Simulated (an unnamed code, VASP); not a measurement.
# Na2Te: VASP beside the unnamed code

One calculation is typed for both programs; each brings its own data sets and cutoff. How far apart do they land? The cell is taken from a series of VASP runs on this material, whose earlier steps may have relaxed, scaled or displaced it; both programs get it as it stands.

Main program and level: unnamed code; plane waves, with VASP 6.6.1 beside it; relaxation of cell and atoms at r2SCAN.

## Step 1: Set-up

Symmetry: Fm-3m, No. 225, cubic system. The conventional cell has a = 7.265 Å, b = 7.265 Å, c = 7.265 Å, α = 90.00°, β = 90.00°, γ = 90.00°. Nearest to Te lie 8 Na at 3.15 Å. Nearest to Na lie 4 Te at 3.15 Å. Farther neighbours and most contacts between anions are not listed.

## Step 2: VASP: relaxation of cell and atoms, r2SCAN

The relaxed volume is the usual yardstick between codes: its relative difference is about their pressure difference at one cell divided by the bulk modulus.

Lines of VASP's logs that name or quote its potential files are left out.

Input file INCAR:

```
SYSTEM = Na2Te
PREC = Accurate
ENCUT = 450
EDIFF = 1E-06
NELM = 100
ISMEAR = 1
SIGMA = 0.15
LREAL = .FALSE.
ALGO = Normal
METAGGA = R2SCAN
LASPH = .TRUE.
NBANDS = 16
LORBIT = 11
LWAVE = .FALSE.
LCHARG = .FALSE.
KPAR = 4
IBRION = 2
NSW = 50
ISIF = 3
EDIFFG = -0.006
```

Input file POSCAR:

```
Na2Te
1.0
    0.0000000000      3.6325055383      3.6325055383
    3.6325055383      0.0000000000      3.6325055383
    3.6325055383      3.6325055383      0.0000000000
Te Na
1 2
Direct
    0.0000000000      0.0000000000      0.0000000000
    0.7500000000      0.7500000000      0.7500000000
    0.2500000000      0.2500000000      0.2500000000
```

Input file KPOINTS:

```
Automatic mesh
0
Gamma
8 8 8
0 0 0
```

PAW data sets: Te and Na_pv (PBE family, release 64).

Started as:

```
$ mpirun -np 4 vasp_std
```

Numbers of over 12 decimals in the logs are rounded to 6 here.

Log:

```text
[banner, memory and clock lines left out]
running    4 mpi-ranks, on    1 nodes
 distrk:  each k-point on    1 cores,    4 groups
 distr:  one band on    1 cores,    1 groups

 POSCAR found type information on POSCAR TeNa
 POSCAR found :  2 types and       3 ions
|                                                                             |
|               ----> ADVICE to this user running VASP <----                  |
|                                                                             |
|     You enforced a specific xc type in the INCAR file but a different       |
|     [... a line on the potential file left out ...]
|     I HOPE YOU KNOW WHAT YOU ARE DOING!                                     |
|                                                                             |

 LDA part: xc-table for (None), standard interpolation
 POSCAR, INCAR and KPOINTS ok, starting setup
 FFT: planning ... GRIDC
 FFT: planning ... GRID_SOFT
 FFT: planning ... GRID
 WAVECAR not read
 entering main loop
       N       E                     dE             d eps       ncg     rms          rms(c)
DAV:   1     0.109305257548E+03    0.10931E+03   -0.95604E+03   928   0.109E+03
DAV:   2    -0.299222489768E+02   -0.13923E+03   -0.13614E+03  1024   0.315E+02
DAV:   3    -0.376665996285E+02   -0.77444E+01   -0.77328E+01  1192   0.811E+01
DAV:   4    -0.377888708625E+02   -0.12227E+00   -0.12226E+00  1120   0.112E+01
DAV:   5    -0.377931453436E+02   -0.42745E-02   -0.42745E-02  1296   0.192E+00    0.281E+00
DAV:   6    -0.359558201581E+02    0.18373E+01   -0.65621E-01   968   0.811E+00    0.250E+00
DAV:   7    -0.359178035190E+02    0.38017E-01   -0.49582E-01  1024   0.399E+00    0.127E+00
DAV:   8    -0.359223158473E+02   -0.45123E-02   -0.27580E-02  1048   0.971E-01    0.790E-01
DAV:   9    -0.359251722170E+02   -0.28564E-02   -0.70358E-03   968   0.733E-01    0.366E-01
DAV:  10    -0.359251243058E+02    0.47911E-04   -0.32036E-04  1112   0.105E-01    0.158E-01
DAV:  11    -0.359254679930E+02   -0.34369E-03   -0.19702E-04   992   0.883E-02    0.106E-01
DAV:  12    -0.359253840186E+02    0.83974E-04   -0.10216E-05  1064   0.288E-02    0.142E-02
DAV:  13    -0.359253707601E+02    0.13258E-04   -0.14226E-06  1160   0.607E-03    0.663E-03
DAV:  14    -0.359253640634E+02    0.66966E-05   -0.65041E-08   624   0.211E-03    0.294E-03
DAV:  15    -0.359253627196E+02    0.13439E-05   -0.98342E-09   552   0.944E-04    0.134E-03
DAV:  16    -0.359253619997E+02    0.71987E-06   -0.31425E-09   544   0.491E-04
   1 F= -.35925362E+02 E0= -.35927051E+02  d E =-.359254E+02
[...]
2 F= -.35925398E+02 E0= -.35927083E+02  d E =-.356051E-04
[...]
3 F= -.35925383E+02 E0= -.35927071E+02  d E =-.211561E-04
 curvature:  -0.20 expect dE=-0.125E-04 dE for cont linesearch -0.125E-04
 ZBRENT: interpolating
 opt :   0.7302  next Energy=   -35.925401 (dE=-0.395E-04)
 bond charge predicted
       N       E                     dE             d eps       ncg     rms          rms(c)
DAV:   1    -0.359253959704E+02   -0.12160E-04   -0.26442E-04  1168   0.257E-01    0.215E-02
DAV:   2    -0.359253905827E+02    0.53877E-05   -0.82948E-06  1040   0.411E-02    0.112E-02
DAV:   3    -0.359253913564E+02   -0.77372E-06   -0.46986E-06  1104   0.281E-02
   4 F= -.35925391E+02 E0= -.35927078E+02  d E =-.293567E-04
 curvature:  -0.06 expect dE=-0.764E-07 dE for cont linesearch -0.764E-07
 trial: gam= 0.00000 g(F)=  0.148E-41 g(S)=  0.122E-05 ort =-0.487E-05 (trialstep = 0.946E+00)
 search vector abs. value=  0.122E-05
 reached required accuracy - stopping structural energy minimisation
```

Hardware: 4 MPI ranks of AMD EPYC 7R43 (Zen 3), shared host.

OUTCAR, selected parts (step 2):

```text
ion  position               nearest neighbor table
   1  0.000  0.000  0.000-   2 3.15   2 3.15   2 3.15   3 3.15   3 3.15   3 3.15   3 3.15   2 3.15

  LATTYP: Found a face centered cubic cell.
 ALAT       =     7.2650110766

 Subroutine GETGRP returns: Found 48 space group operations
 (whereof 48 operations were pure point group operations)

The static configuration has the point symmetry O_h .

 Found     29 irreducible k-points:

   k-points           NKPTS =     29   k-points in BZ     NKDIM =     29   number of bands    NBANDS=     16

   dimension x,y,z NGX =    36 NGY =   36 NGZ =   36
   dimension x,y,z NGXF=    72 NGYF=   72 NGZF=   72

   ENCUT  =  450.0 eV  33.07 Ry    5.75 a.u.   8.89  8.89  8.89*2*pi/ulx,y,z

   NELECT =      20.0000    total number of electrons

 k-points in reciprocal lattice and weights: Automatic mesh
   0.00000000  0.00000000  0.00000000       0.002
   0.12500000  0.00000000  0.00000000       0.016
   0.25000000  0.00000000  0.00000000       0.016
   0.37500000  0.00000000  0.00000000       0.016
   0.50000000  0.00000000  0.00000000       0.008
   0.12500000  0.12500000  0.00000000       0.012
   0.25000000  0.12500000  0.00000000       0.047
   0.37500000  0.12500000  0.00000000       0.047
   0.50000000  0.12500000  0.00000000       0.047
[...]
-0.37500000  0.50000000  0.12500000       0.023
  -0.25000000  0.50000000  0.25000000       0.012

 average (electrostatic) potential at core
       1 -96.3746       2 -52.7886       3 -52.7886

 E-fermi :   0.5656

 k-point     1 :       0.0000    0.0000    0.0000
  band No.  band energies     occupation
    ...
      6     -23.2963      2.00000
      7      -8.9094      2.00000
      8       0.5268      1.42280
      9       0.5268      1.42280
     10       0.5268      1.42250
     11       3.2272     -0.00000
     12       6.8583      0.00000
     13       6.8583      0.00000
     14       6.8586      0.00000
     15       8.5404      0.00000
    ...

 k-point     2 :       0.1250    0.0000    0.0000
  band No.  band energies     occupation
    ...
      6     -23.2971      2.00000
      7      -8.8752      2.00000
      8       0.1298      2.00031
      9       0.4968      1.69364
     10       0.4968      1.69342
     11       3.6821      0.00000
     12       6.7466      0.00000
     13       6.9732      0.00000
     14       6.9736      0.00000
     15       8.1617      0.00000
    ...

 k-point     3 :       0.2500    0.0000    0.0000
  band No.  band energies     occupation
    ...
      6     -23.2992      2.00000
      7      -8.7899      2.00000
      8      -0.5569      2.00000
      9       0.4276      2.02961
     10       0.4276      2.02955
     11       4.3838      0.00000
     12       6.7246      0.00000
     13       6.9086      0.00000
     14       6.9088      0.00000
     15       8.2520      0.00000
    ...

  Total        0.0050251      0.0050251      0.0050251      0.0000000     -0.0000000      0.0000000
  in kB        0.0840453      0.0840453      0.0840453      0.0000000     -0.0000000      0.0000000
  external PRESSURE =       0.0840453 kB  Pullay stress =       0.0000000 kB

  energy-cutoff  :      450.00
  volume of cell :       95.79
      direct lattice vectors                 reciprocal lattice vectors
     0.000000000  3.631649497  3.631649497    -0.137678485  0.137678485  0.137678485
     3.631649497  0.000000000  3.631649497     0.137678485 -0.137678485  0.137678485
     3.631649497  3.631649497  0.000000000     0.137678485  0.137678485 -0.137678485

 POSITION                                       TOTAL-FORCE (eV/Angst)
 -----------------------------------------------------------------------------------
      3.63165      3.63165      7.26330         0.000000      0.000000      0.000000
      5.44747      5.44747      5.44747        -0.000000     -0.000000     -0.000000
      1.81582      1.81582      1.81582         0.000000      0.000000      0.000000
 -----------------------------------------------------------------------------------
    total drift:                                0.000000      0.000000      0.000000

  FREE ENERGIE OF THE ION-ELECTRON SYSTEM (eV)
  ---------------------------------------------------
  free  energy   TOTEN  =       -35.9253913564 eV

  energy  without entropy=      -35.9304505886  energy(sigma->0) =      -35.92707777

 reached required accuracy - stopping structural energy minimisation

 total charge
# of ion       s       p       d       tot
------------------------------------------
    1        1.335   2.177   0.001   3.514
    2        0.053   5.982   0.000   6.035
    3        0.053   5.982   0.000   6.035
--------------------------------------------------
tot          1.440  14.142   0.001  15.583

[... 3 further parts left out ...]
```

Methfessel-Paxton smearing is not meant for a cell with a gap.

## Step 3: unnamed code: relaxation of cell and atoms, r2SCAN

The unnamed code runs on its default PAW (the set named soft_2) files.

The same cell, functional, mesh and smearing now go to the unnamed code, which takes its cutoff from its data sets.

Input file input.yaml:

```yaml
crystal:
  lattice:
    - [0.0, 3.6325055383, 3.6325055383]
    - [3.6325055383, 0.0, 3.6325055383]
    - [3.6325055383, 3.6325055383, 0.0]
  atoms:
    - { symbol: Te, position: [0.0, 0.0, 0.0] }
    - { symbol: Na, position: [0.75, 0.75, 0.75] }
    - { symbol: Na, position: [0.25, 0.25, 0.25] }
hamiltonian:
  xc: r2scan
  pseudopotentials: { kind: paw }
kpoints:
  mp_grid: { grid: [8, 8, 8] }
scf:
  occupations: { method: methfessel_paxton, width: 0.15 }
relax:
  f_tol: 0.01
  max_steps: 60
  cell: { stress_tol: 0.05 }
output:
  forces: true
  stress: true
```

Started as:

```
$ dft run input.yaml --threads 4 --pin off --max-ram 9216MiB --backend cpu --events-out ev --progress --plain --runs-dir out
```

Log:

```text
Engine: dft, aarch64-unknown-linux-gnu
Pseudopotentials: kind: paw
Pseudopotential: Te, paw, valence charge 16, recommended cutoff 500 eV (meta_gga), Te.paw
Pseudopotential: Na, paw, valence charge 9, recommended cutoff 500 eV (meta_gga), Na.paw
Functional definition: r2SCAN
  parameter k0 = 0.174
  parameter k1 = 0.065
  parameter a1 = 4.9479
  exchange = r2scan_x(k0 = k0, k1 = k1, a1 = a1)
  correlation = r2scan_c
Crystal: 3 atoms, lattice volume = 95.863 Å³
Basis set: ecut = 500 eV, 2421 PW (Γ), exchange–correlation on 160×160×160 points (64 copies of the dense FFT grid, shifted against one another)
Bands: 21, of which v1, the nominal top of the filled ones, is band 17 counted from 1 (16 counted from 0)
Symmetry: 48 space group operations
Space group: Fm-3m (ITA 225), of the structure as read, at distance tolerance 4.6e-5 Å
k-points: 29 of 512
Non-local potential: Te, projectors of the file, l = 0: 2, l = 1: 2, l = 2: 2, l = 3: 2
Non-local potential: Na, projectors of the file, l = 0: 3, l = 1: 2, l = 2: 1
PAW form: soft (Blöchl's): semilocal exchange-correlation on the pseudo side does not see the compensation charge
PAW frozen core: Te, regenerated for the run's functional (the file was generated under x = pbe(κ = 0.804, μ = 0.219515), c = pbe(β = 0.066725))
PAW frozen core: Na, regenerated for the run's functional (the file was generated under x = pbe(κ = 0.804, μ = 0.219515), c = pbe(β = 0.066725))
PAW one-centre angular grid: Te, 590 points (default); XC on 160 Gauss nodes
PAW one-centre angular grid: Na, 302 points (default); XC on 339 of its mesh's 2595 points in the sphere
Initial density: superposition of atomic densities (neutral atoms: chi_scale 0, normalization atom), corrected by the library's trained network
Initial wavefunctions: pseudopotential atomic-orbital guess
Functional: x = r2scan, c = r2scan; τ floored in thin density (d = 2e-4 eV/Å³)
SCF iter   1: F=—  HF=-9975.427188 eV  |F-HF|=—  |Δ(HF+E_count)|=         —  Δρ=6.06e-3  dr2=1.60e-2  dr2_τ=1.32e-3  ethr=1.77e-3  ⟨swp⟩=5.6  Hψ=2943  notcnv=0
preconditioner: auto → none  [insulator: Δε(μ)=2.678 eV  Ē_g=8.778 eV  σ=0.150 eV  W_gap=1.00  n_scr=14 (ndim 8)  ℏωp=10.7 eV  f_vac=0.160  D(μ)=-0.00/eV (n_scr^D=0)  ε∞_Penn≈2.5]
SCF iter   2: F=—  HF=-9975.434487 eV  |F-HF|=—  |Δ(HF+E_count)|=   7.30e-3  S|Δr|=    0.00e0  Δρ=1.39e-3  dr2=1.16e-3  dr2_τ=3.70e-4  ethr=4.70e-5  ⟨swp⟩=2.0  Hψ=1450  notcnv=0
SCF iter   3: F=—  HF=-9975.435028 eV  |F-HF|=—  |Δ(HF+E_count)|=   5.41e-4  S|Δr|=    0.00e0  Δρ=4.45e-4  dr2=9.57e-5  dr2_τ=1.45e-5  ethr=3.43e-6  ⟨swp⟩=2.0  Hψ=1102  notcnv=0
SCF iter   4: F=—  HF=-9975.435131 eV  |F-HF|=—  |Δ(HF+E_count)|=   1.03e-4  S|Δr|=    0.00e0  Δρ=1.03e-4  dr2=7.52e-6  dr2_τ=4.62e-7  ethr=2.81e-7  ⟨swp⟩=2.1  Hψ=1068  notcnv=0
SCF iter   5: F=—  HF=-9975.435134 eV  |F-HF|=—  |Δ(HF+E_count)|=   3.11e-6  S|Δr|=    0.00e0  Δρ=1.30e-5  dr2=1.65e-7  dr2_τ=9.27e-9  ethr=2.21e-8  ⟨swp⟩=3.0  Hψ=1218  notcnv=0
SCF iter   6: F=-9975.435134 eV  HF=-9975.435134 eV  |F-HF|=1.32e-9  |Δ(HF+E_count)|=   2.82e-8  S|Δr|=    0.00e0  Δρ=1.52e-6  dr2=1.14e-9  dr2_τ=1.77e-10  ethr=2.94e-10  ⟨swp⟩=4.8  Hψ=2039  notcnv=0
SCF 1 converged in 6 iterations: F = -9975.435134 eV  dr2 = 1.14e-9
  greatest PAW one-centre occupation: 1.000 electrons in one spin orbital (limit 2), on the Na atom at site 2 (counted from 0), in its partial waves of l = 0
relax step   1: F+E_penalty+E_count = -9975.43513432 eV  Δ(F+E_penalty+E_count) = +0.000e0 eV  max|allowed force component| = 4.626e-18 eV/Å  Δτ_max = 0.0000 Å  P = +0.118 GPa  Ω = 95.863 Å³  (6 SCF iters, dr2 threshold 1.00e-7 eV, accepted)
[...]
relax step   2: F+E_penalty+E_count = -9975.43527587 eV  Δ(F+E_penalty+E_count) = -1.416e-4 eV  max|allowed force component| = 3.354e-17 eV/Å  Δτ_max = 0.0000 Å  P = +0.048 GPa  Ω = 96.183 Å³  energy of the carried Pulay correction = -2.361e-5 eV  (6 SCF iters, dr2 threshold 3.48e-8 eV, accepted)
[...]
relax step   3: F+E_penalty+E_count = -9975.43529693 eV  Δ(F+E_penalty+E_count) = -2.105e-5 eV  max|allowed force component| = 3.045e-17 eV/Å  Δτ_max = 0.0000 Å  P = +0.048 GPa  Ω = 96.183 Å³  stress off target by 4.79e-2 GPa  SCF on the basis re-selected at this cell (its energy is not comparable with the rows above)  (4 SCF iters)
basis re-selected at this cell: Δ(F+E_penalty+E_count) = -2.105e-5 eV, ΔP = +0.000 GPa vs the last step (what re-selecting the basis moved, of the pressure what is left beyond the Pulay correction that the steps carried, after the strain that the cell walked since its last selection, with what the two solves' SCF thresholds leave and, on support functions, any second-order correction that the steps lacked; it is no m [...]
SCF converged after 4 iterations
Stability not checked: this state was not tested for a lower state beside it, because cold or Methfessel-Paxton smearing, or corrected tetrahedra, fill the levels in a way that the test cannot read (fill_not_monotonic; see scf.lower_state_search)
Free energy (F): -9975.435297 eV
Harris-Foulkes:  -9975.435297 eV  (|F-HF|=7.28e-12)
Internal energy: -9975.435297 eV  (E = F + TS)
E sigma→0 (E₀):  -9975.435297 eV
Fermi energy:    3.930355 eV
Step filling:    the computed levels leave a gap of 2.6746 eV = 17.8 smearing widths at the electron count; against every level under it full and every level over it empty, smearing changes F+E_penalty+E_count by +9.49e-36 meV and its σ→0 estimate by -3.71e-34 meV
--- Per-component energies (eV) ---
  E_band       = -786.120674
  E_kinetic    = 422.850864
  E_local      = -4332.579952  (includes V_loc(G=0)·N_el)
  E_nonlocal   = -77.883826
  E_hartree    = 1953.190111
  E_xc         = -189.304170
  E_vxc        = -222.798089  (∫ρ·V_xc dr)
  E_paw        = -5222.753835  (= ΣΔE_a)
  E_vpaw       = -498.738631  (= ΣTr[D̂ρ^β])
  E_aug_tail   = -0.000039  (compensation charges beyond the density's cutoff)
  E_vtau       = 16.648870  (kinetic-family band-sum trace: ∫τ·v_τ [+ j·A + Jᵃ·Aᵃ] dr)
  E_ewald      = -2529.186770
  E_core_change = 0.232321  (= ΣΔE_core)
  E_smearing   = 0.000000  (= −TS)
  E_closure    = 0.000000  (closes the sum)
  Σ components = -9975.435297   (vs F -9975.435297, Δ=0.00e0)
--- Forces (eV/Å), atoms counted from 1 ---
  atom   1  Te    -0.00000000    -0.00000000     0.00000000
  atom   2  Na     0.00000000    -0.00000000    -0.00000000
  atom   3  Na    -0.00000000     0.00000000     0.00000000
  max |Σ_I F_I| component: 5.78e-18 eV/Å
--- Stress (GPa, compression-positive) ---
        0.047873      -0.000000      -0.000000
       -0.000000       0.047873      -0.000000
       -0.000000      -0.000000       0.047873
  P = ⅓ Tr σ = 0.0479 GPa (0.479 kbar)
--- Relaxed structure (2 steps of the walk, 2 accepted, 1 SCFs on fresh bases) ---
  F+E_penalty+E_count = -9975.43529693 eV   max|allowed force component| = 3.045e-17 eV/Å   (the final SCF, on the basis selected at the relaxed cell)
  cell:  # Å, volume = 96.1827 Å³
    - [0, 3.636545, 3.636545]
    - [3.636545, 0, 3.636545]
    - [3.636545, 3.636545, 0]
  atoms:
    - { symbol: Te, position: [0, 0, 0] }
    - { symbol: Na, position: [0.75, 0.75, 0.75] }
    - { symbol: Na, position: [0.250000, 0.250000, 0.250000] }
```

Elapsed: 5.8 s, on 4 threads of Arm Neoverse V2, shared host; peak memory 0.74 GiB.

## Step 4: Comparison

Known differences besides the potentials themselves: VASP keeps PBE cores, the unnamed code makes them for the functional; both relaxations stop at a tolerance, which leaves soft axes loose, and VASP keeps its plane-wave basis; the data sets hold 34 valence electrons in the unnamed code (default PAW (the set named soft_2) files) and 20 in VASP; the cutoff is 500 eV in the unnamed code and 450 eV in VASP; the unnamed code adds a Pulay correction to the stress that steers its cell, VASP none. Total energies have different zeros and are not compared.

Compared:

```csv
quantity,unnamed code,VASP,difference
volume (Å³),96.18,95.79,+0.40 %
"edge a after relaxation, in the typed setting (Å)",5.143,5.136,+0.14 %
```

The walks stopped with 0.05 GPa left in the unnamed code and 0.01 GPa in VASP; each walk ends within a tolerance, so the volume difference is uncertain by about these residues over the bulk modulus, most in soft cells.

## Step 5: What came out

```yaml
difference_in_volume_relaxation_of_cell_and_atoms_r2scan: 0.40 %
```

The difference in volume is 0.40 % (relaxation of cell and atoms, r2SCAN), within the 1.2 % picked in this series as the mark of a large difference, as far as the stopping tolerances let one tell. 1 further run of this series is not shown here. Such differences can come from data sets, numerical settings and the points named under the comparisons, not from the functional's error against experiment.

[Lines on the potential files, build, host, timing and source positions are cut from VASP's logs without a mark.]

[Logs are printed without paths, hosts, clocks, repeated set-up lines and the standing remarks that a program may print on its own settings, such as how far it seeks lower states.]

[Hosts, paths, dates, database ids (printed as entryN), source tags and the programs' standing remarks are cut or masked in the printed files.]
